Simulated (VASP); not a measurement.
# LiMg (P4/mmm) in VASP: relaxation of cell and atoms with r2SCAN

Aim: the relaxation of cell and atoms of LiMg with r2SCAN.

Everything below comes from runs of VASP 6.6.1. Logs are shortened: lines on timing, memory, paths and dates and some standing lists are left out, and cuts for length are marked.

## Step 1: The cell of the first run

It takes space group P4/mmm (No. 123, tetragonal). Conventional cell: a = 3.378 Å, b = 3.378 Å, c = 3.553 Å, α = 90.00°, β = 90.00°, γ = 90.00°. Li (site symmetry 4/mmm) has 8 Mg at 2.98 Å and 6 Li at 3.38 to 3.55 Å within 3.9 Å. Within 3.9 Å of Mg (site symmetry 4/mmm) lie 8 Li at 2.98 Å and 6 Mg at 3.38 to 3.55 Å.

## Step 2: Relaxation of cell and atoms, r2SCAN

POSCAR

```
LiMg
1.0
    3.3781850000      0.0000000000      0.0000000000
    0.0000000000      3.3781850000      0.0000000000
    0.0000000000      0.0000000000      3.5526100000
Li Mg
1 1
Direct
    0.0000000000      0.0000000000      0.0000000000
    0.5000000000      0.5000000000      0.5000000000
```

INCAR.step1

```
PREC     = Accurate       # precision mode
ENCUT    = 600            # plane-wave cutoff, eV
ISMEAR   = -1             # smearing method
SIGMA    = 0.02           # smearing width, eV
LREAL    = False          # projectors in reciprocal space
LASPH    = True           # aspherical terms in the spheres
NELM     = 80             # most SCF steps
GGA      = PE             # functional
ALGO     = Normal         # electronic algorithm
EDIFF    = 1E-4           # SCF threshold, eV
LWAVE    = True           # write WAVECAR
LCHARG   = False          # write CHGCAR
```

INCAR.step2

```
PREC     = Accurate       # precision mode
ENCUT    = 600            # plane-wave cutoff, eV
EDIFF    = 1E-6           # SCF threshold, eV
ISMEAR   = -1             # smearing method
SIGMA    = 0.02           # smearing width, eV
LREAL    = False          # projectors in reciprocal space
LASPH    = True           # aspherical terms in the spheres
NELM     = 80             # most SCF steps
ALGO     = Normal         # electronic algorithm
ISIF     = 3              # what is computed and relaxed
LWAVE    = False          # write WAVECAR
LCHARG   = False          # write CHGCAR
METAGGA  = R2SCAN         # meta-GGA
LMIXTAU  = True         
IBRION   = 2              # ionic algorithm
NSW      = 60             # ionic steps
EDIFFG   = -0.03          # ionic threshold
ISTART   = 1
```

KPOINTS

```
Automatic mesh
0
Gamma
  12 12 12
```

Potentials or basis: VASP PAW PBE potentials, release 64 (Li_sv, Mg).

Launch:

```
$ cat potpaw_PBE.64/Li_sv/POTCAR potpaw_PBE.64/Mg/POTCAR > POTCAR
$ cp INCAR.step1 INCAR
$ mpirun -np 1 vasp_std > vasp.out
$ cp INCAR.step2 INCAR
$ mpirun -np 1 vasp_std > vasp.out
```

OUTCAR:

```text
PREC = Accurate
   ENCUT = 600
   EDIFF = 1E-6
   ISMEAR = -1
   LREAL = False
   LASPH = True
   NELM = 80
   ISIF = 3
   METAGGA = R2SCAN
   IBRION = 2
   NSW = 60
   EDIFFG = -0.03
   ISTART = 1

 ion  position               nearest neighbor table
   1  0.000  0.000  0.000-   2 2.98   2 2.98   2 2.98   2 2.98   2 2.98   2 2.98   2 2.98   2 2.98

   2  0.500  0.500  0.500-   1 2.98   1 2.98   1 2.98   1 2.98   1 2.98   1 2.98   1 2.98   1 2.98

  LATTYP: Found a simple tetragonal cell.
 ALAT       =     3.3781850000
 C/A-ratio  =     1.0516327555

  Lattice vectors:

 A1 = (   3.3781850000,   0.0000000000,   0.0000000000)
 A2 = (   0.0000000000,   3.3781850000,   0.0000000000)
 A3 = (   0.0000000000,   0.0000000000,   3.5526100000)

Analysis of symmetry for initial positions (statically):
=====================================================================
 Subroutine PRICEL returns:
 Original cell was already a primitive cell.

 Routine SETGRP: Setting up the symmetry group for a
 simple tetragonal supercell.

 Subroutine GETGRP returns: Found 16 space group operations
 (whereof 16 operations were pure point group operations)
 out of a pool of 16 trial point group operations.

The static configuration has the point symmetry D_4h.

Analysis of symmetry for dynamics (positions and initial velocities):
=====================================================================
 Subroutine PRICEL returns:
 Original cell was already a primitive cell.

 Routine SETGRP: Setting up the symmetry group for a
 simple tetragonal supercell.

 Subroutine GETGRP returns: Found 16 space group operations
 (whereof 16 operations were pure point group operations)
 out of a pool of 16 trial point group operations.

The dynamic configuration has the point symmetry D_4h.

 Subroutine INISYM returns: Found 16 space group operations
 (whereof 16 operations are pure point group operations),
 and found     1 'primitive' translations

----------------------------------------------------------------------------------------

                                     Primitive cell

  volume of cell :      40.5429

  direct lattice vectors                    reciprocal lattice vectors
     3.378185000  0.000000000  0.000000000     0.296016944  0.000000000  0.000000000
     0.000000000  3.378185000  0.000000000     0.000000000  0.296016944  0.000000000
     0.000000000  0.000000000  3.552610000     0.000000000  0.000000000  0.281483191

  length of vectors
     3.378185000  3.378185000  3.552610000     0.296016944  0.296016944  0.281483191

  position of ions in fractional coordinates (direct lattice)
     0.000000000  0.000000000  0.000000000
     0.500000000  0.500000000  0.500000000

  ion indices of the primitive-cell ions
   primitive index   ion index
                 1           1
                 2           2

----------------------------------------------------------------------------------------

 KPOINTS: Automatic mesh

Automatic generation of k-mesh.
 Grid dimensions read from file:
 generate k-points for:   12   12   12

 Generating k-lattice:

  Cartesian coordinates                     Fractional coordinates (reciprocal lattice)
     0.024668079  0.000000000  0.000000000     0.083333333  0.000000000  0.000000000
     0.000000000  0.024668079  0.000000000     0.000000000  0.083333333  0.000000000
     0.000000000  0.000000000  0.023456933     0.000000000  0.000000000  0.083333333

  Length of vectors
     0.024668079  0.024668079  0.023456933

  Shift w.r.t. Gamma in fractional coordinates (k-lattice)
     0.000000000  0.000000000  0.000000000

 Subroutine IBZKPT returns following result:
 ===========================================

 Found    196 irreducible k-points:

 Following reciprocal coordinates:
            Coordinates               Weight
  0.000000  0.000000  0.000000      1.000000
  0.083333  0.000000  0.000000      4.000000
  0.166667  0.000000  0.000000      4.000000
  0.250000  0.000000  0.000000      4.000000
  0.333333  0.000000  0.000000      4.000000
  0.416667  0.000000  0.000000      4.000000
[... 16 lines left out ...]
  0.333333  0.333333  0.000000      4.000000
  0.416667  0.333333  0.000000      8.000000
 [... further k-points ...]
   k-points           NKPTS =    196   k-points in BZ     NKDIM =    196   number of bands    NBANDS=      6
   number of dos      NEDOS =    301   number of ions     NIONS =      2
   total plane-waves  NPLWV =  21952
   dimension x,y,z NGX =    28 NGY =   28 NGZ =   28
   dimension x,y,z NGXF=    56 NGYF=   56 NGZF=   56
   ions per type =               1   1
   NGX,Y,Z   is equivalent  to a cutoff of  13.78, 13.78, 13.10 a.u.
   NGXF,Y,Z  is equivalent  to a cutoff of  27.56, 27.56, 26.21 a.u.
 SYSTEM =  unknown system
   PREC   = accura    normal or accurate (medium, high low for compatibility)
   ISTART =      1    job   : 0-new  1-cont  2-samecut
   ICHARG =      0    charge: 1-file 2-atom 10-const
   ISPIN  =      1    spin polarized calculation?
   LNONCOLLINEAR =      F non collinear calculations
   LSORBIT =      F    spin-orbit coupling
   LASPH  =      T    aspherical Exc in radial PAW
   ENCUT  =  600.0 eV  44.10 Ry    6.64 a.u.   6.75  6.75  7.10*2*pi/ulx,y,z
   NELM   =     80;   NELMIN=  2; NELMDL=  0     # of ELM steps
   EDIFF  = 0.1E-05   stopping-criterion for ELM
   LREAL  =      F    real-space projection
   EDIFFG = -.3E-01   stopping-criterion for IOM
   NSW    =     60    number of steps for IOM
   IBRION =      2    ionic relax: 0-MD 1-quasi-New 2-CG
   NFREE  =      1    steps in history (QN), initial steepest desc. (CG)
   ISIF   =      3    stress and relaxation
   ISYM   =      2    0-nonsym 1-usesym 2-fastsym
   POTIM  = 0.5000    time-step for ionic-motion
   TEBEG  =    0.0;   TEEND  =   0.0 temperature during run
   PSTRESS=    0.0 pullay stress
   NELECT =       5.0000    total number of electrons
   NUPDOWN=      -1.0000    fix difference up-down
   EMIN   =  10.00;   EMAX   =-10.00  energy-range for DOS
   EFERMI =   0.00;   METHOD = LEGACY
   ISMEAR =    -1;   SIGMA  =   0.02  broadening in eV -4-tet -1-fermi 0-gaus
   EFERMI_NEDOS =   21; number of points for ismear=-14 and -15
   IALGO  =     38    algorithm
   IMIX   =      4    mixing-type and parameters
     AMIX     =   0.40;   BMIX     =  1.00
     AMIX_MAG =   1.60;   BMIX_MAG =  1.00
  volume/ion in A,a.u.               =      20.27       136.80
  Fermi-wavevector in a.u.,A,eV,Ry     =   0.814879  1.539899  9.034657  0.664029
  Thomas-Fermi vector in A             =   1.924866
   LORBIT       =      0    0 simple, 1 ext, 2 COOP (PROOUT), +10 PAW based schemes
   METAGGA = R2SCAN    functional components
   LHFCALC =     F    Hartree Fock is set to
   AEXX    =    0.0000 exact exchange contribution
   IVDW    =     0    specifies the selected vdW correction
   LEPSILON=     F    determine dielectric tensor
   LRPA    =     F    only Hartree local field effects (RPA)
 conjugate gradient relaxation of ions
 non-spin polarized calculation
  energy-cutoff  :      600.00
  volume of cell :       40.54
 maximum number of plane-waves:      1376
 NGX is ok and might be reduce to    28
   NGX = 13   NGY = 13   NGZ = 15

--------------------------------------- Ionic step        1  -------------------------------------------

 number of electron       4.9999999 magnetization

 Free energy of the ion-electron system (eV)
  ---------------------------------------------------
  ext. energy  EPLUGINS =         0.00000000
  ---------------------------------------------------
  free energy    TOTEN  =        -6.64433426 eV

  energy without entropy =       -6.64333546  energy(sigma->0) =       -6.64383486

------------------------ aborting loop because EDIFF is reached ----------------------------------------

  FORCE on cell =-STRESS in cart. coord.  units (eV):
  Direction    XX          YY          ZZ          XY          YZ          ZX
  --------------------------------------------------------------------------------------
  -------------------------------------------------------------------------------------
  Total       -0.0718370     -0.0718370     -0.1973375      0.0000000     -0.0000000      0.0000000
  in kB       -2.8388626     -2.8388626     -7.7984054      0.0000000     -0.0000000      0.0000000
  external PRESSURE =      -4.4920435 kB  Pullay stress =       0.0000000 kB
[... 57 lines left out ...]
  energy  without entropy=       -6.6439015938  energy(sigma->0) =       -6.64443082

--------------------------------------- Ionic step        3  -------------------------------------------

 number of electron       5.0000000 magnetization

 Free energy of the ion-electron system (eV)
  ---------------------------------------------------
  ext. energy  EPLUGINS =         0.00000000
  ---------------------------------------------------
  free energy    TOTEN  =        -6.64504131 eV

  energy without entropy =       -6.64389691  energy(sigma->0) =       -6.64446911

 E-fermi :   1.8243     XC(G=0):  -8.5915

 val. band max:        1.8132158143   @ k =   0.3333   0.0000   0.3333
 cond. band min:       1.8363133772   @ k =   0.3333   0.1667   0.0000
 fundamental gap:      0.0230975629
 Fermi energy:         1.8242777364

 k-point     1 :       0.0000    0.0000    0.0000
  band No.  band energies     occupation
      1     -45.7483      2.00000
      2      -4.1308      2.00000
      3       6.6396      0.00000
      4       7.7532      0.00000
      5       7.7871      0.00000
      6       7.7871      0.00000

 k-point     2 :       0.0833    0.0000    0.0000
  band No.  band energies     occupation
      1     -45.7481      2.00000
      2      -4.0437      2.00000
      3       6.1956      0.00000
      4       6.7287      0.00000
      5       7.8753      0.00000
      6       7.9726      0.00000
[... 190 lines left out ...]
 k-point    24 :       0.4167    0.3333    0.0000
  band No.  band energies     occupation
      1     -45.7442      2.00000
      2      -0.6373      2.00000
      3       1.3870      2.00000
      4       4.2341      0.00000
      5       6.2572      0.00000
      6      10.2686      0.00000

 [... further k-points ...]

------------------------ aborting loop because EDIFF is reached ----------------------------------------

  FORCE on cell =-STRESS in cart. coord.  units (eV):
  Direction    XX          YY          ZZ          XY          YZ          ZX
  --------------------------------------------------------------------------------------
  -------------------------------------------------------------------------------------
  Total        0.0243856      0.0243856     -0.0254396      0.0000000      0.0000000     -0.0000000
  in kB        0.9797258      0.9797258     -1.0220708      0.0000000      0.0000000     -0.0000000
  external PRESSURE =       0.3124603 kB  Pullay stress =       0.0000000 kB
[... 17 lines left out ...]
  FREE ENERGIE OF THE ION-ELECTRON SYSTEM (eV)
  ---------------------------------------------------
  free  energy   TOTEN  =        -6.6450413074 eV

  energy  without entropy=       -6.6438969126  energy(sigma->0) =       -6.64446911

 reached required accuracy - stopping structural energy minimisation
```

It took 3.9 min on 1 thread of Intel Xeon 6975P-C (Granite Rapids), shared host; peak memory 0.22 GiB.

Results:

```
Free energy                           : -6.6450 eV
Relaxed volume                        : 19.94 Å³/atom
Relaxed cell                          : a = 3.366 Å, b = 3.366 Å, c = 3.519 Å, α = 90.00°, β = 90.00°, γ = 90.00°
Space group after relaxing (to 0.1 Å) : P4/mmm (No. 123)
Energy gained by relaxing             : 0.4 meV/atom
Ionic steps                           : 3
Pressure after relaxing               : 0.0 GPa
Band gap on the k mesh                : zero (an odd number of electrons rules out a gap without spin polarisation)
```

Stress tensor (GPa, compression positive):
```
 0.10  0.00  0.00
 0.00  0.10  0.00
 0.00  0.00 -0.10
```

Step by step:
```tsv
step	energy change (eV)	largest force (eV/Å)	pressure (GPa)	volume (Å³)
1	0.0000	0.0000	-0.45	40.54
2	-0.0006	0.0000	-0.21	40.21
3	-0.0007	0.0000	0.03	39.88
```

Final structure:
```cif
data_structure
_symmetry_space_group_name_H-M 'P 1'
_symmetry_Int_Tables_number 1
_cell_length_a 3.3665
_cell_length_b 3.3665
_cell_length_c 3.5188
_cell_angle_alpha 90.000
_cell_angle_beta 90.000
_cell_angle_gamma 90.000
_cell_volume 39.88
loop_
_atom_site_label
_atom_site_type_symbol
_atom_site_fract_x
_atom_site_fract_y
_atom_site_fract_z
_atom_site_occupancy
Li1 Li 0.00000 0.00000 0.00000 1
Mg1 Mg 0.50000 0.50000 0.50000 1
```

Levels at points of the mesh, in eV from the Fermi level:
```
           k point  band 1  band 2  band 3  band 4  band 5  band 6
(0.00, 0.00, 0.00)  -47.57   -5.96    4.82    5.93    5.96    5.96
(0.50, 0.00, 0.00)  -47.57   -3.38   -2.12    7.56    8.63    8.66
(0.50, 0.50, 0.00)  -47.57   -0.48   -0.48    0.81    2.43   10.58
(0.00, 0.00, 0.50)  -47.57   -3.72   -2.29    8.41    8.41    8.88
(0.50, 0.00, 0.50)  -47.57   -0.76   -0.67    0.38    2.26   11.32
(0.50, 0.50, 0.50)  -47.57    2.48    2.48    2.50    2.72    2.72
```

Caveat: the cutoff is under 1.25 times the usual one of these potentials, so pressure, stress and relaxed cells hold a basis-set (Pulay) error; the PAW data sets were made with another functional, which shifts forces and pressure a little.

The gap in the log of VASP goes by the Fermi energy; the results here count the filled bands.